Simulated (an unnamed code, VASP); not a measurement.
# Sn in two plane-wave programs

Wanted: the spread between two codes on one cell, functional and k mesh. The structure shown is the end of the unnamed-code relaxation below.

Calculated with the unnamed code; plane waves, with VASP 6.6.1 beside it; LDA.

### Step 1. Starting point

Symmetry: R-3m, No. 166, trigonal system. Conventional cell: a = 4.610 Å, b = 4.610 Å, c = 11.269 Å, α = 90.00°, β = 90.00°, γ = 120.00°. Sn has 4 Sn at 2.82 Å nearest.

### Step 2. The unnamed code: relaxation, LDA

The unnamed code runs on its PAW soft_1 files.

This run makes the geometry at which the two programs are then compared.

Input file input.yaml:

```yaml
crystal:
  lattice:
    - [0.0, 3.257493591, 3.257493591]
    - [3.257493591, 0.0, 3.257493591]
    - [3.257493591, 3.257493591, 0.0]
  atoms:
    - { symbol: Sn, position: [0.4999410866, 0.4999410866, 0.4999410866] }
    - { symbol: Sn, position: [0.7500589134, 0.7500589134, 0.7500589134] }
kpoints:
  mp_grid: { grid: [12, 12, 12], shift: [0.5, 0.5, 0.5] }
hamiltonian:
  xc: lda
  pseudopotentials: { kind: paw, paw: { folder: soft_1 }, xc_functional: pbe }
scf:
  occupations: { method: gaussian, width: 0.015 }
output:
  forces: true
  stress: true
  eigenvalues: true
relax:
  adjacent_minimum: "off"
  f_tol: 0.001
  max_steps: 60
  cell: { stress_tol: 0.01, fix: [volume] }
```

Run with:

```console
> dft run input.yaml --threads 4 --pin off --max-ram 10240MiB --backend cpu --events-out ev --progress --plain --runs-dir out
```

Numbers of over 12 decimals in the logs are rounded to 6 here.

The program printed:

```text
Engine: dft, aarch64-unknown-linux-gnu
Pseudopotentials: kind: paw
Pseudopotential: Sn, paw, valence charge 14, recommended cutoff 420 eV (normal), soft_1/Sn.paw
Functional definition: SPW92
  exchange = slater_x
  correlation = pw_c
Crystal: 2 atoms, lattice volume = 69.132 Å³
Basis set: ecut = 420 eV, 1363 PW (Γ)
Bands: 18, of which v1, the nominal top of the filled ones, is band 14 counted from 1 (13 counted from 0)
Symmetry: 12 space group operations
Space group: R-3m (ITA 166), of the structure as read, at distance tolerance 4.1e-5 Å
k-points: 182 of 1728
Non-local potential: Sn, projectors of the file, l = 0: 2, l = 1: 2, l = 2: 2, l = 3: 1
PAW form: soft (Blöchl's): semilocal exchange-correlation on the pseudo side does not see the compensation charge
PAW frozen core: Sn, regenerated for the run's functional, and the local potential with it (the file was generated under x = pbe(κ = 0.804, μ = 0.219515), c = pbe(β = 0.066725))
PAW one-centre angular grid: Sn, 590 points (default); XC on 64 Gauss nodes
Initial density: superposition of atomic densities (chi_scale 0.1, normalization cell)
Initial wavefunctions: pseudopotential atomic-orbital guess
Functional: x = slater, c = lda
SCF iter   1: F=—  HF=-11759.272758 eV  |F-HF|=—  |Δ(HF+E_count)|=         —  Δρ=2.21e-2  dr2=3.79e-1  ethr=3.10e-3  ⟨swp⟩=6.0  Hψ=17754  notcnv=0
preconditioner: auto → none  [insulator: Δε(μ)=0.056 eV  Ē_g=19.892 eV  σ=0.015 eV  W_gap=0.50  n_scr=14 (ndim 8)  ℏωp=23.6 eV  f_vac=0.007  D(μ)=0.18/eV (n_scr^D=0)  ε∞_Penn≈2.4]
SCF iter   2: F=—  HF=-11759.160403 eV  |F-HF|=—  |Δ(HF+E_count)|=   1.12e-1  Δρ=9.19e-3  dr2=6.13e-2  ethr=1.35e-3  ⟨swp⟩=2.0  Hψ=5452  notcnv=0
SCF iter   3: F=—  HF=-11759.146000 eV  |F-HF|=—  |Δ(HF+E_count)|=   1.44e-2  Δρ=9.85e-4  dr2=4.44e-4  ethr=2.19e-4  ⟨swp⟩=2.0  Hψ=4734  notcnv=0
SCF iter   4: F=—  HF=-11759.146134 eV  |F-HF|=—  |Δ(HF+E_count)|=   1.33e-4  Δρ=4.44e-4  dr2=5.19e-5  ethr=1.59e-6  ⟨swp⟩=2.0  Hψ=6182  notcnv=0
SCF iter   5: F=—  HF=-11759.146125 eV  |F-HF|=—  |Δ(HF+E_count)|=   8.56e-6  Δρ=1.04e-4  dr2=2.90e-6  ethr=1.86e-7  ⟨swp⟩=2.0  Hψ=5096  notcnv=0
SCF iter   6: F=—  HF=-11759.146125 eV  |F-HF|=—  |Δ(HF+E_count)|=   2.99e-7  Δρ=1.84e-5  dr2=1.36e-7  ethr=1.04e-8  ⟨swp⟩=2.0  Hψ=5828  notcnv=0
SCF iter   7: F=-11759.146125 eV  HF=-11759.146125 eV  |F-HF|=5.13e-9  |Δ(HF+E_count)|=   4.10e-9  Δρ=3.72e-6  dr2=8.00e-9  ethr=3.57e-10  ⟨swp⟩=4.9  Hψ=11621  notcnv=0
SCF 1 converged in 7 iterations: F = -11759.146125 eV  dr2 = 8.00e-9
  greatest PAW one-centre occupation: 0.992 electrons in one spin orbital (limit 2), on the Sn atom at site 1 (counted from 0), in its partial waves of l = 2
relax step   1: F+E_penalty+E_count = -11759.14612527 eV  Δ(F+E_penalty+E_count) = +0.000e0 eV  max|allowed force component| = 6.531e-4 eV/Å  Δτ_max = 0.0000 Å  P = -0.856 GPa  Ω = 69.132 Å³  fix = [volume]  reactions: volume -0.856 GPa  (7 SCF iters, dr2 threshold 1.00e-7 eV, accepted)
[...]
relax step   2: F+E_penalty+E_count = -11759.14615587 eV  Δ(F+E_penalty+E_count) = -3.060e-5 eV  max|allowed force component| = 3.607e-3 eV/Å  Δτ_max = 0.0019 Å  P = -0.856 GPa  Ω = 69.132 Å³  energy of the carried Pulay correction = +2.779e-9 eV  fix = [volume]  reactions: volume -0.856 GPa  (4 SCF iters, dr2 threshold 1.64e-8 eV, accepted)
[...]
relax step   3: F+E_penalty+E_count = -11759.14615602 eV  Δ(F+E_penalty+E_count) = -1.518e-7 eV  max|allowed force component| = 4.955e-3 eV/Å  Δτ_max = 0.0012 Å  P = -0.856 GPa  Ω = 69.132 Å³  energy of the carried Pulay correction = +2.380e-9 eV  fix = [volume]  reactions: volume -0.856 GPa  (4 SCF iters, dr2 threshold 8.13e-10 eV, accepted)
[...]
relax step   4: F+E_penalty+E_count = -11759.14616108 eV  Δ(F+E_penalty+E_count) = -5.066e-6 eV  max|allowed force component| = 1.005e-5 eV/Å  Δτ_max = 0.0005 Å  P = -0.856 GPa  Ω = 69.132 Å³  energy of the carried Pulay correction = +2.190e-9 eV  fix = [volume]  reactions: volume -0.856 GPa  (3 SCF iters, dr2 threshold 2.36e-9 eV, accepted)
[...]
relax step   5: F+E_penalty+E_count = -11759.14616134 eV  Δ(F+E_penalty+E_count) = -2.570e-7 eV  max|allowed force component| = 9.409e-6 eV/Å  Δτ_max = 0.0000 Å  P = -0.856 GPa  Ω = 69.132 Å³  fix = [volume]  reactions: volume -0.856 GPa  stress off target by 3.05e-4 GPa on what of the cell is left free  SCF on the basis re-selected at this cell (its energy is not comparable with the rows above)  (4 SCF iters)
basis re-selected at this cell: Δ(F+E_penalty+E_count) = -2.570e-7 eV, ΔP = +0.000 GPa vs the last step (what re-selecting the basis moved, of the pressure what is left beyond the Pulay correction that the steps carried, after the strain that the cell walked since its last selection, with what the two solves' SCF thresholds leave and, on support functions, any second-order correction that the steps lacked; it is no m [...]
SCF converged after 4 iterations
Free energy (F): -11759.146161 eV
Harris-Foulkes:  -11759.146161 eV  (|F-HF|=3.64e-12)
Internal energy: -11759.146161 eV  (E = F + TS)
E sigma→0 (E₀):  -11759.146161 eV
Entropy (-TS):   -0.000000 eV (-0.000 meV/atom)
Fermi energy:    7.410793 eV
--- Per-component energies (eV) ---
  E_band       = -258.167385
  E_kinetic    = 338.765295
  E_local      = -2644.146451  (includes V_loc(G=0)·N_el)
  E_nonlocal   = 298.911571
  E_hartree    = 1281.172868
  E_xc         = -249.822842
  E_vxc        = -162.066288  (∫ρ·V_xc dr)
  E_paw        = -8451.282284  (= ΣΔE_a)
  E_vpaw       = -651.977787  (= ΣTr[D̂ρ^β])
  E_aug_tail   = 0.000548  (compensation charges beyond the density's cutoff)
  E_ewald      = -2333.594648
  E_core_change = 0.849782  (= ΣΔE_core)
  E_smearing   = -0.000000  (= −TS)
  E_closure    = 0.000000  (closes the sum)
  Σ components = -11759.146161   (vs F -11759.146161, Δ=0.00e0)
--- Forces (eV/Å), atoms counted from 1 ---
  atom   1  Sn    -0.00000941    -0.00000941    -0.00000941
  atom   2  Sn     0.00000941     0.00000941     0.00000941
  max |Σ_I F_I| component: 2.89e-18 eV/Å
--- Stress (GPa, compression-positive) ---
       -0.855610       0.000152       0.000152
        0.000152      -0.855610       0.000152
        0.000152       0.000152      -0.855610
  P = ⅓ Tr σ = -0.8556 GPa (-8.556 kbar)
--- Band table (eV; the first three rows and the last of 182) ---
  k-point 0: bands = [... 10 lower, -3.1707, 6.2162, 7.4440, 7.4440, 7.6414, 9.5959, 9.5959, 9.6167]
  k-point 1: bands = [... 10 lower, -3.0823, 5.4165, 7.0691, 7.3763, 7.9937, 9.6910, 9.7448, 10.1491]
  k-point 2: bands = [... 10 lower, -2.8652, 4.2532, 6.6966, 7.1072, 7.9880, 10.0310, 10.2154, 10.9472]
  k-point 181: bands = [... 10 lower, -1.5346, 1.0972, 5.6264, 6.2084, 7.8958, 10.5037, 10.8119, 13.2226]
--- Relaxed structure (4 steps of the walk, 4 accepted, 1 SCFs on fresh bases) ---
  F+E_penalty+E_count = -11759.14616134 eV   max|allowed force component| = 9.409e-6 eV/Å   (the final SCF, on the basis selected at the relaxed cell)
  cell:  # Å, volume = 69.1323 Å³
    - [-0.0043021, 3.255344, 3.255344]
    - [3.255344, -0.0043021, 3.255344]
    - [3.255344, 3.255344, -0.0043021]
  atoms:
    - { symbol: Sn, position: [0.499833, 0.499833, 0.499833] }
    - { symbol: Sn, position: [0.750167, 0.750167, 0.750167] }
```

It took 15 s on 4 threads of Arm Neoverse V1, shared host; peak memory 0.48 GiB.

[end of part 1 of 3]

[Lines on the potential files, build, host, timing and source positions are cut from VASP's logs without a mark.]

[Logs are printed without paths, hosts, clocks, repeated set-up lines and the standing remarks that a program may print on its own settings, such as how far it seeks lower states.]

[Hosts, paths, dates, database ids (printed as entryN), source tags and the programs' standing remarks are cut or masked in the printed files.]

[VASP runs that did not converge can be left out without a line of their own.]
